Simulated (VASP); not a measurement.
Input of a VASP 6.6.1 run:

File INCAR:

```
SYSTEM = TlBi2
ALGO = Normal
EDIFF = 1E-6
EDIFFG = -0.005
ENCUT = 600
GGA = RE
IBRION = 2
ISIF = 3
ISMEAR = -1
IVDW = 11
LASPH = .True.
LCHARG = .False.
LREAL = .False.
LWAVE = .False.
NELM = 100
NSW = 60
PREC = Accurate
SIGMA = 0.05
```

File KPOINTS:

```
k-points
0
Gamma
  6 6 8
  0 0 0
```

The input POSCAR:

```
TlBi2
1.0
    5.7086645028      0.0000000000      0.0000000000
   -2.8543322514      4.9438484811      0.0000000000
    0.0000000000      0.0000000000      3.3937555800
Bi Tl
2 1
Direct
    0.3333333333      0.6666666667      0.5000000000
    0.6666666667      0.3333333333      0.5000000000
    0.0000000000      0.0000000000      0.0000000000
```

Potentials or basis: VASP PAW PBE potentials, release 64 (Bi_d, Tl_d).

The run is started by

```bash
$ cat potpaw_PBE.64/Bi_d/POTCAR potpaw_PBE.64/Tl_d/POTCAR > POTCAR
$ mpirun -np 1 vasp_std > vasp.out
```

(1) Estimate the dispersion energy per atom.

(2) What does it give for the relaxed cell?

Results:

(1) -0.525 eV.

(2) a = 5.793 Å, b = 5.793 Å, c = 3.368 Å, α = 90.00°, β = 90.00°, γ = 120.00°.

The revPBE+D3 cell relaxation behind this (3 atoms in its input) took 2.9 min (wall time) on one MPI rank of Intel Xeon 6975P-C (Granite Rapids). The host was shared with other jobs.
